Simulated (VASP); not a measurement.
# TaO2 (P4_2/mnm) in VASP: a series of runs

Runs on TaO2. Level: r2SCAN. Tasks: single point.

All numbers are computed with VASP 6.6.1; they aren't measurements. Logs are shortened: lines on timing, memory, paths and dates and some standing lists are left out, and cuts for length are marked.

### Step 1. The cell of the first run

The structure is tetragonal, space group P4_2/mnm (No. 136). Conventional cell: a = 5.014 Å, b = 5.014 Å, c = 2.878 Å, α = 90.00°, β = 90.00°, γ = 90.00°. Ta (site symmetry mmm) has 6 O at 2.02 to 2.10 Å within 2.7 Å. Within 2.7 Å of O (site symmetry m2m) lie 3 Ta at 2.02 to 2.10 Å.

### Step 2. Single point, r2SCAN (12.06 Å³/atom)

The input, POSCAR:

```
TaO2
1.0
    5.0138957493      0.0000000000      0.0000000000
    0.0000000000      5.0138957493      0.0000000000
    0.0000000000      0.0000000000      2.8781966577
Ta O
2 4
Direct
    0.0000000000      0.0000000000      0.5000000000
    0.5000000000      0.5000000000      0.0000000000
    0.7149894490      0.2850105510      0.5000000000
    0.2850105510      0.7149894490      0.5000000000
    0.2149894490      0.2149894490      0.0000000000
    0.7850105510      0.7850105510      0.0000000000
```

The input, INCAR.step1:

```
ALGO = Normal
EDIFF = 1E-4
ENCUT = 520
GGA = PE
ISMEAR = 0
LASPH = True
LCHARG = False
LREAL = False
LWAVE = True
NBANDS = 32
NELM = 60
PREC = Accurate
SIGMA = 0.1
```

The input, INCAR.step2:

```
ALGO = Normal
EDIFF = 1E-6
ENCUT = 520
ISIF = 2
ISMEAR = 0
ISTART = 1
LASPH = True
LCHARG = False
LMIXTAU = True
LREAL = False
LWAVE = False
METAGGA = R2SCAN
NBANDS = 32
NELM = 60
PREC = Accurate
SIGMA = 0.1
```

The input, KPOINTS:

```
k-points
0
Gamma
  8 8 12
```

Potentials or basis: VASP PAW PBE potentials, release 64 (Ta_pv, O).

On the command line:

```bash
$ cat potpaw_PBE.64/Ta_pv/POTCAR potpaw_PBE.64/O/POTCAR > POTCAR
$ cp INCAR.step1 INCAR
$ mpirun -np 1 vasp_std > vasp.out
$ cp INCAR.step2 INCAR
$ mpirun -np 1 vasp_std > vasp.out
```

OUTCAR:

```text
EDIFF = 1E-6
   ENCUT = 520
   ISIF = 2
   ISMEAR = 0
   ISTART = 1
   LASPH = True
   LREAL = False
   METAGGA = R2SCAN
   NELM = 60
   PREC = Accurate

 ion  position               nearest neighbor table
   1  0.000  0.000  0.500-   3 2.02   4 2.02   5 2.10   6 2.10   5 2.10   6 2.10
   2  0.500  0.500  0.000-   5 2.02   6 2.02   3 2.10   4 2.10   3 2.10   4 2.10
   3  0.715  0.285  0.500-   1 2.02   2 2.10   2 2.10
   4  0.285  0.715  0.500-   1 2.02   2 2.10   2 2.10
   5  0.215  0.215  0.000-   2 2.02   1 2.10   1 2.10
   6  0.785  0.785  0.000-   2 2.02   1 2.10   1 2.10

  LATTYP: Found a simple tetragonal cell.
 ALAT       =     5.0138957493
 C/A-ratio  =     0.5740439773

  Lattice vectors:

 A1 = (   5.0138957493,   0.0000000000,   0.0000000000)
 A2 = (   0.0000000000,   5.0138957493,   0.0000000000)
 A3 = (   0.0000000000,   0.0000000000,   2.8781966577)

Analysis of symmetry for initial positions (statically):
=====================================================================
 Subroutine PRICEL returns:
 Original cell was already a primitive cell.

 Routine SETGRP: Setting up the symmetry group for a
 simple tetragonal supercell.

 Subroutine GETGRP returns: Found 16 space group operations
 (whereof  8 operations were pure point group operations)
 out of a pool of 16 trial point group operations.

The static configuration has the point symmetry D_2h.
 The point group associated with its full space group is D_4h.

Analysis of symmetry for dynamics (positions and initial velocities):
=====================================================================
 Subroutine PRICEL returns:
 Original cell was already a primitive cell.

 Routine SETGRP: Setting up the symmetry group for a
 simple tetragonal supercell.

 Subroutine GETGRP returns: Found 16 space group operations
 (whereof  8 operations were pure point group operations)
 out of a pool of 16 trial point group operations.

The dynamic configuration has the point symmetry D_2h.
 The point group associated with its full space group is D_4h.

 Subroutine INISYM returns: Found 16 space group operations
 (whereof  8 operations are pure point group operations),
 and found     1 'primitive' translations

----------------------------------------------------------------------------------------

                                     Primitive cell

  volume of cell :      72.3554

  direct lattice vectors                    reciprocal lattice vectors
     5.013895749  0.000000000  0.000000000     0.199445710  0.000000000  0.000000000
     0.000000000  5.013895749  0.000000000     0.000000000  0.199445710  0.000000000
     0.000000000  0.000000000  2.878196658     0.000000000  0.000000000  0.347439775

  length of vectors
     5.013895749  5.013895749  2.878196658     0.199445710  0.199445710  0.347439775

  position of ions in fractional coordinates (direct lattice)
     0.000000000  0.000000000  0.500000000
     0.500000000  0.500000000  0.000000000
     0.714989449  0.285010551  0.500000000
     0.285010551  0.714989449  0.500000000
     0.214989449  0.214989449  0.000000000
     0.785010551  0.785010551  0.000000000

  ion indices of the primitive-cell ions
   primitive index   ion index
                 1           1
                 2           2
                 3           3
                 4           4
                 5           5
                 6           6

----------------------------------------------------------------------------------------

 KPOINTS: k-points

Automatic generation of k-mesh.
 Grid dimensions read from file:
 generate k-points for:    8    8   12

 Generating k-lattice:

  Cartesian coordinates                     Fractional coordinates (reciprocal lattice)
     0.024930714  0.000000000  0.000000000     0.125000000  0.000000000  0.000000000
     0.000000000  0.024930714  0.000000000     0.000000000  0.125000000  0.000000000
     0.000000000  0.000000000  0.028953315     0.000000000  0.000000000  0.083333333

  Length of vectors
     0.024930714  0.024930714  0.028953315

  Shift w.r.t. Gamma in fractional coordinates (k-lattice)
     0.000000000  0.000000000  0.000000000

 Subroutine IBZKPT returns following result:
 ===========================================

 Found    105 irreducible k-points:

 Following reciprocal coordinates:
            Coordinates               Weight
  0.000000  0.000000  0.000000      1.000000
  0.125000  0.000000  0.000000      4.000000
  0.250000  0.000000  0.000000      4.000000
  0.375000  0.000000  0.000000      4.000000
  0.500000  0.000000  0.000000      2.000000
  0.125000  0.125000  0.000000      4.000000
[... 16 lines left out ...]
  0.375000  0.125000  0.083333     16.000000
  0.500000  0.125000  0.083333      8.000000
 [... further k-points ...]
   k-points           NKPTS =    105   k-points in BZ     NKDIM =    105   number of bands    NBANDS=     32
   number of dos      NEDOS =    301   number of ions     NIONS =      6
   total plane-waves  NPLWV =  38400
   dimension x,y,z NGX =    40 NGY =   40 NGZ =   24
   dimension x,y,z NGXF=    80 NGYF=   80 NGZF=   48
   ions per type =               2   4
   NGX,Y,Z   is equivalent  to a cutoff of  13.26, 13.26, 13.86 a.u.
   NGXF,Y,Z  is equivalent  to a cutoff of  26.53, 26.53, 27.73 a.u.
 SYSTEM =  unknown system
   PREC   = accura    normal or accurate (medium, high low for compatibility)
   ISTART =      1    job   : 0-new  1-cont  2-samecut
   ICHARG =      0    charge: 1-file 2-atom 10-const
   ISPIN  =      1    spin polarized calculation?
   LNONCOLLINEAR =      F non collinear calculations
   LSORBIT =      F    spin-orbit coupling
   LASPH  =      T    aspherical Exc in radial PAW
   ENCUT  =  520.0 eV  38.22 Ry    6.18 a.u.   9.32  9.32  5.35*2*pi/ulx,y,z
   NELM   =     60;   NELMIN=  2; NELMDL=  0     # of ELM steps
   EDIFF  = 0.1E-05   stopping-criterion for ELM
   LREAL  =      F    real-space projection
   EDIFFG = 0.1E-04   stopping-criterion for IOM
   NSW    =      0    number of steps for IOM
   IBRION =     -1    ionic relax: 0-MD 1-quasi-New 2-CG
   NFREE  =      0    steps in history (QN), initial steepest desc. (CG)
   ISIF   =      2    stress and relaxation
   ISYM   =      2    0-nonsym 1-usesym 2-fastsym
   POTIM  = 0.5000    time-step for ionic-motion
   TEBEG  =    0.0;   TEEND  =   0.0 temperature during run
   PSTRESS=    0.0 pullay stress
   NELECT =      46.0000    total number of electrons
   NUPDOWN=      -1.0000    fix difference up-down
   EMIN   =  10.00;   EMAX   =-10.00  energy-range for DOS
   EFERMI =   0.00;   METHOD = LEGACY
   ISMEAR =     0;   SIGMA  =   0.10  broadening in eV -4-tet -1-fermi 0-gaus
   EFERMI_NEDOS =   21; number of points for ismear=-14 and -15
   IALGO  =     38    algorithm
   IMIX   =      4    mixing-type and parameters
     AMIX     =   0.40;   BMIX     =  1.00
     AMIX_MAG =   1.60;   BMIX_MAG =  1.00
  volume/ion in A,a.u.               =      12.06        81.38
  Fermi-wavevector in a.u.,A,eV,Ry     =   1.407679  2.660128 26.960778  1.981561
  Thomas-Fermi vector in A             =   2.529914
   LORBIT       =      0    0 simple, 1 ext, 2 COOP (PROOUT), +10 PAW based schemes
   METAGGA = R2SCAN    functional components
   LHFCALC =     F    Hartree Fock is set to
   AEXX    =    0.0000 exact exchange contribution
   IVDW    =     0    specifies the selected vdW correction
   LEPSILON=     F    determine dielectric tensor
   LRPA    =     F    only Hartree local field effects (RPA)
 non-spin polarized calculation
 Gauss-broadening in eV      SIGMA  =   0.10
  energy-cutoff  :      520.00
  volume of cell :       72.36
 maximum number of plane-waves:      1974
 NGX is ok and might be reduce to    40
   NGX = 19   NGY = 19   NGZ = 11

 number of electron      45.9999995 magnetization

 Free energy of the ion-electron system (eV)
  ---------------------------------------------------
  ext. energy  EPLUGINS =         0.00000000
  ---------------------------------------------------
  free energy    TOTEN  =      -137.87110026 eV

  energy without entropy =     -137.86278757  energy(sigma->0) =     -137.86694392

 E-fermi :   5.4035     XC(G=0): -12.0400

 val. band max:        5.4017826162   @ k =   0.3750   0.0000   0.4167
 cond. band min:       5.4277686449   @ k =   0.2500   0.2500   0.4167
 fundamental gap:      0.0259860287
 Fermi energy:         5.4035033153

 k-point     1 :       0.0000    0.0000    0.0000
  band No.  band energies     occupation
      1     -32.6372      2.00000
      2     -32.6372      2.00000
      3     -32.3068      2.00000
      4     -32.3068      2.00000
      5     -31.9645      2.00000
      6     -31.9386      2.00000
[... 24 lines left out ...]
     31      11.5115      0.00000
     32      11.5115      0.00000

 k-point     2 :       0.1250    0.0000    0.0000
  band No.  band energies     occupation
      1     -32.6341      2.00000
      2     -32.6340      2.00000
      3     -32.3107      2.00000
      4     -32.3105      2.00000
      5     -31.9636      2.00000
      6     -31.9396      2.00000
[... 24 lines left out ...]
     31      11.4072      0.00000
     32      11.4222      0.00000

 k-point     3 :       0.2500    0.0000    0.0000
  band No.  band energies     occupation
      1     -32.6262      2.00000
      2     -32.6258      2.00000
      3     -32.3201      2.00000
      4     -32.3197      2.00000
      5     -31.9607      2.00000
      6     -31.9424      2.00000
[... 24 lines left out ...]
     31      11.1438      0.00000
     32      11.1870      0.00000

 k-point     4 :       0.3750    0.0000    0.0000
  band No.  band energies     occupation
      1     -32.6177      2.00000
      2     -32.6173      2.00000
      3     -32.3300      2.00000
      4     -32.3295      2.00000
      5     -31.9565      2.00000
      6     -31.9466      2.00000
[... 654 lines left out ...]
     31      10.7799      0.00000
     32      11.3149      0.00000

 k-point    23 :       0.3750    0.1250    0.0833
  band No.  band energies     occupation
      1     -32.6214      2.00000
      2     -32.6090      2.00000
      3     -32.3218      2.00000
      4     -32.3079      2.00000
      5     -32.0190      2.00000
      6     -32.0103      2.00000
[... 24 lines left out ...]
     31      10.6139      0.00000
     32      11.0136      0.00000

 k-point    24 :       0.5000    0.1250    0.0833
  band No.  band energies     occupation
      1     -32.6132      2.00000
      2     -32.6132      2.00000
      3     -32.3173      2.00000
      4     -32.3173      2.00000
      5     -32.0146      2.00000
      6     -32.0146      2.00000
[... 24 lines left out ...]
     31      10.6583      0.00000
     32      10.6583      0.00000

 [... further k-points ...]

------------------------ aborting loop because EDIFF is reached ----------------------------------------

  FORCE on cell =-STRESS in cart. coord.  units (eV):
  Direction    XX          YY          ZZ          XY          YZ          ZX
  --------------------------------------------------------------------------------------
  -------------------------------------------------------------------------------------
  Total       -3.0227832     -3.0227832     -2.9144842      0.0000000      0.0000000      0.0000000
  in kB      -66.9339597    -66.9339597    -64.5358784      0.0000000      0.0000000      0.0000000
  external PRESSURE =     -66.1345993 kB  Pullay stress =       0.0000000 kB

 VOLUME and BASIS-vectors are now :
 -----------------------------------------------------------------------------
  energy-cutoff  :      520.00
  volume of cell :       72.36
      direct lattice vectors                 reciprocal lattice vectors
     5.013895749  0.000000000  0.000000000     0.199445710  0.000000000  0.000000000
     0.000000000  5.013895749  0.000000000     0.000000000  0.199445710  0.000000000
     0.000000000  0.000000000  2.878196658     0.000000000  0.000000000  0.347439775

 POSITION                                       TOTAL-FORCE (eV/Angst)
 -----------------------------------------------------------------------------------
      0.00000      0.00000      1.43910         0.000000      0.000000      0.000000
      2.50695      2.50695      0.00000         0.000000      0.000000      0.000000
      3.58488      1.42901      1.43910         0.006913     -0.006913      0.000000
      1.42901      3.58488      1.43910        -0.006913      0.006913      0.000000
      1.07793      1.07793      0.00000         0.006913      0.006913      0.000000
      3.93596      3.93596      0.00000        -0.006913     -0.006913      0.000000
 -----------------------------------------------------------------------------------
    total drift:                               -0.000000      0.000000     -0.000000

  FREE ENERGIE OF THE ION-ELECTRON SYSTEM (eV)
  ---------------------------------------------------
  free  energy   TOTEN  =      -137.8711002647 eV

  energy  without entropy=     -137.8627875701  energy(sigma->0) =     -137.86694392
```

It took 7.7 min on 1 thread of Intel Xeon 8259CL, shared host; peak memory 0.33 GiB.

What came out:

* Free energy: -137.8711 eV
* Pressure: -6.6 GPa
* Largest force: 0.010 eV/Å
* Band gap on the k mesh: zero (bands 23 and 24 overlap by 2.93 eV)

Forces in eV/Å, atoms in the order of the input:
```
Ta   0.000  0.000  0.000
Ta   0.000  0.000  0.000
O    0.007 -0.007  0.000
O   -0.007  0.007  0.000
O    0.007  0.007  0.000
O   -0.007 -0.007  0.000
```

Caveat: the cell stands under tension; the PAW data sets were made with another functional, which shifts forces and pressure a little; spin-orbit coupling is left out, which moves the levels of the heavy elements.

(Continued in part 2 of 2.)

The gap in the log of VASP goes by the Fermi energy; the results here count the filled bands.